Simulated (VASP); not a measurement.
## CrO2: cell size against the level of theory

Which functional gives the lattice of CrO2 as experiment finds it, and is a dearer one worth its cost? The levels: PBE, LDA, r2SCAN and PBE + D3(BJ). The start is a cell from a database of measured crystal structures.

Method: PBE, spin-polarised from a ferromagnetic start; plane waves and PAW (Cr_pv, O), in the first sound run; inputs show where later runs differ, in VASP 6.6.1.

The experiments to compare with:

“Atomic multiplet and charge-transfer screening effects in 1s and 2p core-level X-ray photoelectron spectra of early 3d transition-metal oxides” (2024, arxiv:2401.13951) quotes from earlier work for CrO2, rutile (literature experimental crystal structure): lattice constant a (a of rutile cell) 4.421 Å [Literature experimental value used as calculation input; measurement temperature not …]; lattice constant c (c of rutile cell) 2.916 Å [Literature experimental value used as calculation input; measurement temperature not …].

**1. The structure**

Before any relaxation, the start is as follows. The structure is tetragonal, space group P4_2/mnm (No. 136). The conventional cell has a = 4.421 Å, b = 4.421 Å, c = 2.917 Å, α = 90.00°, β = 90.00°, γ = 90.00°. Cr has 6 O at 1.88 to 1.92 Å nearest. Nearest to O lie 3 Cr at 1.88 to 1.92 Å. Farther neighbours and most contacts between anions are not listed.

Coordinates:

```xyz
6
Lattice="4.4210 0.0000 0.0000 0.0000 4.4210 0.0000 0.0000 0.0000 2.9170" Properties=species:S:1:pos:R:3 pbc="T T T"
Cr    0.0000    0.0000    0.0000
Cr    2.2105    2.2105    1.4585
O     1.3307    1.3307    0.0000
O     0.8798    3.5412    1.4585
O     3.0903    3.0903    0.0000
O     3.5412    0.8798    1.4585
```

**2. Relaxation with PBE**

The start need not lie at this functional's minimum. ISIF = 3 frees volume, shape and positions, and EDIFFG sets the threshold on forces and stress at which the search stops. PBE, the usual starting point, adds the gradient of the density.

The input, INCAR:

```
SYSTEM = CrO2
PREC = Accurate
ENCUT = 560
EDIFF = 1E-06
NELM = 100
ISMEAR = -1
SIGMA = 0.05
LREAL = .FALSE.
ALGO = Normal
GGA = PE
NBANDS = 37
ISPIN = 2
MAGMOM = 3 3 0 0 0 0
LASPH = .TRUE.
LMAXMIX = 4
LORBIT = 11
LWAVE = .FALSE.
LCHARG = .FALSE.
KPAR = 2
IBRION = 2
NSW = 60
ISIF = 3
EDIFFG = -0.01
```

The input, POSCAR:

```
CrO2
1.0
    4.4210000000      0.0000000000      0.0000000000
    0.0000000000      4.4210000000      0.0000000000
    0.0000000000      0.0000000000      2.9170000000
Cr O
2 4
Direct
    0.0000000000      0.0000000000      0.0000000000
    0.5000000000      0.5000000000      0.5000000000
    0.3010000000      0.3010000000      0.0000000000
    0.1990000000      0.8010000000      0.5000000000
    0.6990000000      0.6990000000      0.0000000000
    0.8010000000      0.1990000000      0.5000000000
```

The input, KPOINTS:

```
Automatic mesh
0
Gamma
5 5 8
0 0 0
```

The projector-augmented-wave data sets are Cr_pv and O (PBE family, release 64).

Launch:

```sh
$ mpirun -np 2 vasp_std
```

Log:

```text
[banner, memory and clock lines left out]
running    2 mpi-ranks, on    1 nodes
 distrk:  each k-point on    1 cores,    2 groups
 distr:  one band on    1 cores,    1 groups

 POSCAR found type information on POSCAR CrO
 POSCAR found :  2 types and       6 ions
 LDA part: xc-table for (Slater+PW92), standard interpolation
 POSCAR, INCAR and KPOINTS ok, starting setup
 FFT: planning ... GRIDC
 FFT: planning ... GRID_SOFT
 FFT: planning ... GRID
 WAVECAR not read
 entering main loop
       N       E                     dE             d eps       ncg     rms          rms(c)
DAV:   1     0.606599883299E+03    0.60660E+03   -0.27059E+04  4440   0.154E+03
DAV:   2    -0.132478645003E+02   -0.61985E+03   -0.57109E+03  4626   0.463E+02
DAV:   3    -0.651059719513E+02   -0.51858E+02   -0.50909E+02  4915   0.146E+02
DAV:   4    -0.660008870239E+02   -0.89492E+00   -0.89049E+00  5071   0.198E+01
DAV:   5    -0.660181937010E+02   -0.17307E-01   -0.17196E-01  5587   0.262E+00    0.423E+01
DAV:   6    -0.578578444805E+02    0.81603E+01   -0.78363E+01  5320   0.821E+01    0.381E+01
DAV:   7    -0.528964666267E+02    0.49614E+01   -0.61878E+01  5033   0.837E+01    0.190E+01
DAV:   8    -0.508744275575E+02    0.20220E+01   -0.49790E+00  4911   0.184E+01    0.795E+00
DAV:   9    -0.503248456402E+02    0.54958E+00   -0.10619E+00  5664   0.109E+01    0.255E+00
DAV:  10    -0.503456305140E+02   -0.20785E-01   -0.19069E-01  4685   0.306E+00    0.157E+00
DAV:  11    -0.503478521453E+02   -0.22216E-02   -0.26486E-02  4845   0.156E+00    0.732E-01
DAV:  12    -0.503447278380E+02    0.31243E-02   -0.54195E-03  5553   0.758E-01    0.306E-01
DAV:  13    -0.503443648832E+02    0.36295E-03   -0.83637E-04  5384   0.312E-01    0.128E-01
DAV:  14    -0.503443012698E+02    0.63613E-04   -0.28241E-04  4900   0.153E-01    0.428E-02
DAV:  15    -0.503443015302E+02   -0.26036E-06   -0.62641E-05  4892   0.723E-02    0.283E-02
DAV:  16    -0.503442971391E+02    0.43911E-05   -0.11754E-05  4686   0.318E-02    0.141E-02
DAV:  17    -0.503442972462E+02   -0.10712E-06   -0.36659E-06  4424   0.159E-02
   1 F= -.50344297E+02 E0= -.50337494E+02  d E =-.503443E+02  mag=     3.9999
 curvature:   0.00 expect dE= 0.000E+00 dE for cont linesearch  0.000E+00
 trial: gam= 0.00000 g(F)=  0.130E-01 g(S)=  0.274E-01 ort = 0.000E+00 (trialstep = 0.100E+01)
 search vector abs. value=  0.404E-01
 bond charge predicted
       N       E                     dE             d eps       ncg     rms          rms(c)
DAV:   1    -0.506466516411E+02   -0.30235E+00   -0.96837E+00  4440   0.256E+01    0.533E+00
DAV:   2    -0.505356511834E+02    0.11100E+00   -0.12721E+00  4765   0.134E+01    0.493E+00
DAV:   3    -0.503667424365E+02    0.16891E+00   -0.29928E-01  5316   0.667E+00    0.145E+00
DAV:   4    -0.503562598393E+02    0.10483E-01   -0.11995E-01  4660   0.222E+00    0.498E-01
DAV:   5    -0.503545597028E+02    0.17001E-02   -0.57236E-03  4705   0.472E-01    0.238E-01
DAV:   6    -0.503543240723E+02    0.23563E-03   -0.96177E-04  4840   0.237E-01    0.126E-01
DAV:   7    -0.503542201882E+02    0.10388E-03   -0.28678E-04  4650   0.926E-02    0.246E-02
DAV:   8    -0.503542205134E+02   -0.32521E-06   -0.18258E-05  4805   0.334E-02    0.146E-02
DAV:   9    -0.503542211662E+02   -0.65280E-06   -0.10675E-06  2815   0.754E-03
   2 F= -.50354221E+02 E0= -.50347481E+02  d E =-.992392E-02  mag=     4.0000
[...]
3 F= -.50357586E+02 E0= -.50350809E+02  d E =-.132885E-01  mag=     4.0000
[...]
4 F= -.50360211E+02 E0= -.50353410E+02  d E =-.262542E-02  mag=     4.0000
 trial-energy change:   -0.002625  1 .order   -0.002564   -0.006143    0.001016
 step:   0.8059(harm=  0.8002)  dis= 0.00513  next Energy=   -50.360280 (dE=-0.269E-02)
 bond charge predicted
       N       E                     dE             d eps       ncg     rms          rms(c)
DAV:   1    -0.503603127269E+02   -0.10200E-03   -0.32889E-02  4440   0.102E+00    0.118E-01
DAV:   2    -0.503603097950E+02    0.29319E-05   -0.82458E-04  4927   0.228E-01    0.775E-02
DAV:   3    -0.503602872757E+02    0.22519E-04   -0.82783E-05  5409   0.102E-01    0.463E-02
DAV:   4    -0.503602742999E+02    0.12976E-04   -0.34291E-05  4778   0.609E-02    0.205E-02
DAV:   5    -0.503602733925E+02    0.90741E-06   -0.44284E-06  4764   0.169E-02
   5 F= -.50360273E+02 E0= -.50353468E+02  d E =-.268767E-02  mag=     4.0000
 curvature:  -0.47 expect dE=-0.470E-05 dE for cont linesearch -0.120E-08
 trial: gam= 0.01120 g(F)=  0.117E-05 g(S)=  0.891E-05 ort =-0.445E-05 (trialstep = 0.907E+00)
 search vector abs. value=  0.109E-04
 reached required accuracy - stopping structural energy minimisation
```

Wall time 2.7 min (2 MPI ranks of Intel Xeon Platinum 8259CL at 2.50GHz (Skylake/Cascade Lake), shared host); peak memory 0.5 GiB.

Lines that name or quote the potential files are left out of all logs, and their timing lines are given in words.

Parts of OUTCAR (step 2):

```text
ion  position               nearest neighbor table
   1  0.000  0.000  0.000-   3 1.88   5 1.88   4 1.92   6 1.92   4 1.92   6 1.92
   2  0.500  0.500  0.500-   4 1.88   6 1.88   5 1.92   3 1.92   3 1.92   5 1.92
   3  0.301  0.301  0.000-   1 1.88   2 1.92   2 1.92
   4  0.199  0.801  0.500-   2 1.88   1 1.92   1 1.92
   5  0.699  0.699  0.000-   1 1.88   2 1.92   2 1.92
   6  0.801  0.199  0.500-   2 1.88   1 1.92   1 1.92

  LATTYP: Found a simple tetragonal cell.
 ALAT       =     4.4210000000
 C/A-ratio  =     0.6598054739

 Subroutine GETGRP returns: Found 16 space group operations
 (whereof  8 operations were pure point group operations)

The static configuration has the point symmetry D_2h.
 The point group associated with its full space group is D_4h.

 Found     30 irreducible k-points:

   k-points           NKPTS =     30   k-points in BZ     NKDIM =     30   number of bands    NBANDS=     37

   dimension x,y,z NGX =    36 NGY =   36 NGZ =   24
   dimension x,y,z NGXF=    72 NGYF=   72 NGZF=   48

   ENCUT  =  560.0 eV  41.16 Ry    6.42 a.u.   8.53  8.53  5.63*2*pi/ulx,y,z

   NELECT =      48.0000    total number of electrons

 k-points in reciprocal lattice and weights: Automatic mesh
   0.00000000  0.00000000  0.00000000       0.005
   0.20000000  0.00000000  0.00000000       0.020
   0.40000000  0.00000000  0.00000000       0.020
   0.20000000  0.20000000  0.00000000       0.020
   0.40000000  0.20000000  0.00000000       0.040
   0.40000000  0.40000000  0.00000000       0.020
   0.00000000  0.00000000  0.12500000       0.010
   0.20000000  0.00000000  0.12500000       0.040
   0.40000000  0.00000000  0.12500000       0.040
[...]
0.40000000  0.20000000  0.50000000       0.040
   0.40000000  0.40000000  0.50000000       0.020

 average (electrostatic) potential at core
       1 -71.9917       2 -71.9917       3 -69.9172       4 -69.9172       5 -69.9172
       6 -69.9172

 E-fermi :   5.4864

 spin component 1
 k-point     1 :       0.0000    0.0000    0.0000
  band No.  band energies     occupation
    ...
     23       4.3056      1.00000
     24       4.3451      1.00000
     25       4.3451      1.00000
     26       4.3707      1.00000
     27       4.9480      0.99998
     28       6.5407      0.00000
     29       6.6456      0.00000
     30       9.2448      0.00000
     31       9.2448      0.00000
     32      10.0782      0.00000
    ...

 k-point     2 :       0.2000    0.0000    0.0000
  band No.  band energies     occupation
    ...
     23       4.5552      1.00000
     24       4.5694      1.00000
     25       4.7132      1.00000
     26       4.8423      1.00000
     27       5.0732      0.99974
     28       6.4871      0.00000
     29       7.0842      0.00000
     30       9.1308      0.00000
     31       9.1649      0.00000
     32       9.8632      0.00000
    ...

 k-point     3 :       0.4000    0.0000    0.0000
  band No.  band energies     occupation
    ...
     22       4.1018      1.00000
     23       4.6041      1.00000
     24       4.7596      1.00000
     25       4.9934      0.99995
     26       5.1664      0.99834
     27       5.5584      0.19176
     28       6.0806      0.00001
     29       8.1743      0.00000
     30       8.9659      0.00000
     31       9.0034      0.00000
    ...

 k-point     4 :       0.2000    0.2000    0.0000
  band No.  band energies     occupation
    ...
     23       4.3522      1.00000
     24       4.4374      1.00000
     25       4.7614      1.00000
     26       5.1254      0.99927
     27       5.4250      0.77360
     28       6.4459      0.00000
     29       7.3090      0.00000
     30       8.9831      0.00000
     31       9.2372      0.00000
     32       9.6251      0.00000
    ...

 k-point     5 :       0.4000    0.2000    0.0000
  band No.  band energies     occupation
    ...
     22       3.7859      1.00000
     23       4.4274      1.00000
     24       4.6689      1.00000
     25       4.6958      1.00000
     26       5.0898      0.99964
     27       5.8711      0.00046
     28       6.2363      0.00000
     29       8.0556      0.00000
     30       8.9551      0.00000
     31       8.9805      0.00000
    ...

 k-point     6 :       0.4000    0.4000    0.0000
  band No.  band energies     occupation
    ...
     22       3.5962      1.00000
     23       4.0156      1.00000
     24       4.3643      1.00000
     25       4.4127      1.00000
     26       4.6802      1.00000
     27       6.2387      0.00000
     28       6.3611      0.00000
     29       8.0448      0.00000
     30       8.4283      0.00000
     31       9.1343      0.00000
    ...

  Total       -0.0000736     -0.0000736      0.0332819      0.0000000      0.0000000      0.0000000
  in kB       -0.0020378     -0.0020378      0.9219146      0.0000000      0.0000000      0.0000000
  external PRESSURE =       0.3059463 kB  Pullay stress =       0.0000000 kB

  energy-cutoff  :      560.00
  volume of cell :       57.84
      direct lattice vectors                 reciprocal lattice vectors
     4.447671416  0.000000000  0.000000000     0.224836753  0.000000000  0.000000000
    -0.000000000  4.447671416  0.000000000    -0.000000000  0.224836753  0.000000000
     0.000000000  0.000000000  2.923903671     0.000000000  0.000000000  0.342008531

 POSITION                                       TOTAL-FORCE (eV/Angst)
 -----------------------------------------------------------------------------------
     -0.00000      0.00000      0.00000        -0.000000      0.000000      0.000000
      2.22384      2.22384      1.46195        -0.000000      0.000000      0.000000
      1.34981      1.34981      0.00000         0.001740      0.001740     -0.000000
      0.87403      3.57365      1.46195        -0.001740      0.001740     -0.000000
      3.09786      3.09786      0.00000        -0.001740     -0.001740      0.000000
      3.57365      0.87403      1.46195         0.001740     -0.001740      0.000000
 -----------------------------------------------------------------------------------
    total drift:                                0.000000     -0.000000      0.000000

  FREE ENERGIE OF THE ION-ELECTRON SYSTEM (eV)
  ---------------------------------------------------
  free  energy   TOTEN  =       -50.3602733925 eV

  energy  without entropy=      -50.3466634581  energy(sigma->0) =      -50.35346843

 reached required accuracy - stopping structural energy minimisation

 total charge
# of ion       s       p       d       tot
------------------------------------------
    1        0.361   6.452   4.012  10.825
    2        0.361   6.452   4.012  10.825
    3        1.569   3.457   0.000   5.027
    4        1.569   3.457   0.000   5.027
    5        1.569   3.457   0.000   5.027
    6        1.569   3.457   0.000   5.027
--------------------------------------------------
tot          7.000  26.733   8.023  41.756

 magnetization (x)
# of ion       s       p       d       tot
------------------------------------------
    1        0.024   0.031   2.052   2.108
    2        0.024   0.031   2.052   2.108
    3       -0.003  -0.076   0.000  -0.079
    4       -0.003  -0.076   0.000  -0.079
    5       -0.003  -0.076   0.000  -0.079
    6       -0.003  -0.076   0.000  -0.079
--------------------------------------------------
tot          0.038  -0.241   4.104   3.901

[... 6 further parts left out ...]
```

CONTCAR:

```
CrO2
   1.00000000000000
     4.4476714163018496    0.0000000000000000    0.0000000000000000
    -0.0000000000000000    4.4476714163018496    0.0000000000000000
     0.0000000000000000    0.0000000000000000    2.9239036712260877
  Cr              O
     2     4
Direct
     0.0000000000000000    0.0000000000000000    0.0000000000000000
     0.5000000000000000    0.5000000000000000    0.5000000000000000
     0.3034868559907886    0.3034868559907886    0.0000000000000000
     0.1965131440092114    0.8034868559907885    0.5000000000000000
     0.6965131440092115    0.6965131440092115    0.0000000000000000
     0.8034868559907885    0.1965131440092114    0.5000000000000000
```

The magnetic state follows from one typed start and may not be the lowest. The k-mesh is coarse for a metal. Oxides and halides of Cr are often magnetic insulators, and a metal at this level, without U or exact exchange, may be an artefact. The run keeps the 16 symmetry operations of its start, so it cannot find a distortion of lower symmetry.

Relaxation path:

| step | energy less that of the first step (eV) | largest force (eV/Å) | pressure (GPa) | volume (Å³) |
| --- | --- | --- | --- | --- |
| 1 | 0.0000 | 0.2595 | 2.97 | 57.01 |
| 2 | -0.0099 | 0.0913 | -2.73 | 58.48 |
| 3 | -0.0133 | 0.1430 | -0.84 | 57.98 |
| 4 | -0.0159 | 0.0204 | 0.21 | 57.82 |
| 5 | -0.0160 | 0.0025 | 0.03 | 57.84 |

| conventional cell, symmetrised | before | after | change |
| --- | --- | --- | --- |
| a (Å) | 4.421 | 4.448 | +0.6 % |
| b (Å) | 4.421 | 4.448 | +0.6 % |
| c (Å) | 2.917 | 2.924 | +0.2 % |
| volume (Å³/atom) | 9.50 | 9.64 | +1.4 % |

The atoms that moved most (Å, as changes of fractional coordinates times the final cell):

| atom | dx | dy | dz | length |
| --- | --- | --- | --- | --- |
| O3 | 0.011 | 0.011 | 0.000 | 0.016 |
| O4 | -0.011 | 0.011 | 0.000 | 0.016 |
| O6 | 0.011 | -0.011 | 0.000 | 0.016 |
| O5 | -0.011 | -0.011 | 0.000 | 0.016 |

The relaxed structure:

```cif
data_structure
_symmetry_space_group_name_H-M 'P 1'
_symmetry_Int_Tables_number 1
_cell_length_a 4.4477
_cell_length_b 4.4477
_cell_length_c 2.9239
_cell_angle_alpha 90.000
_cell_angle_beta 90.000
_cell_angle_gamma 90.000
_cell_volume 57.84
loop_
_atom_site_label
_atom_site_type_symbol
_atom_site_fract_x
_atom_site_fract_y
_atom_site_fract_z
_atom_site_occupancy
Cr1 Cr 0.00000 0.00000 0.00000 1
Cr2 Cr 0.50000 0.50000 0.50000 1
O3 O 0.30349 0.30349 0.00000 1
O4 O 0.19651 0.80349 0.50000 1
O5 O 0.69651 0.69651 0.00000 1
O6 O 0.80349 0.19651 0.50000 1
```

This step gave:

```yaml
electrons: 48
bands: 37
irreducible_k_points: 30
symmetry_operations: 16
free_energy_toten: -50.3603 eV
energy_at_zero_smearing: -50.3535 eV
fermi_energy: 5.486 eV
pressure: 0.03059 GPa
moment_of_the_cell_from_the_last_line_of_the_log: 4 μB
metallic: yes
scf_cycles_over_all_ionic_steps: 46
```

Spin moment in the PAW sphere by atom:

| atom | spin moment in the PAW sphere (μB) |
| --- | --- |
| Cr1 | 2.11 |
| Cr2 | 2.11 |
| O3 | -0.08 |
| O4 | -0.08 |
| O5 | -0.08 |
| O6 | -0.08 |

It ends with a largest force of 0.002 eV/Å and a pressure of 0.03 GPa. The volume lies +1.4 % from that of the database's start. The conventional cell has a = 4.448 and c = 2.924 Å. The largest moment is 2.11 μB.

(Part 1 of 3 ends here.)

[Lines on the potential files, build, host, timing and source positions are cut from VASP's logs without a mark.]

[Logs are printed without paths, hosts, clocks, repeated set-up lines and the standing remarks that a program may print on its own settings, such as how far it seeks lower states.]

[Hosts, paths, dates, database ids (printed as entryN), source tags and the programs' standing remarks are cut or masked in the printed files.]

[A measured line is paired with the nearest computed mode of its activity, which favours agreement.]

[In band tables of VASP the shares of atoms and orbitals are scaled to a sum of 1 inside the atoms' spheres.]
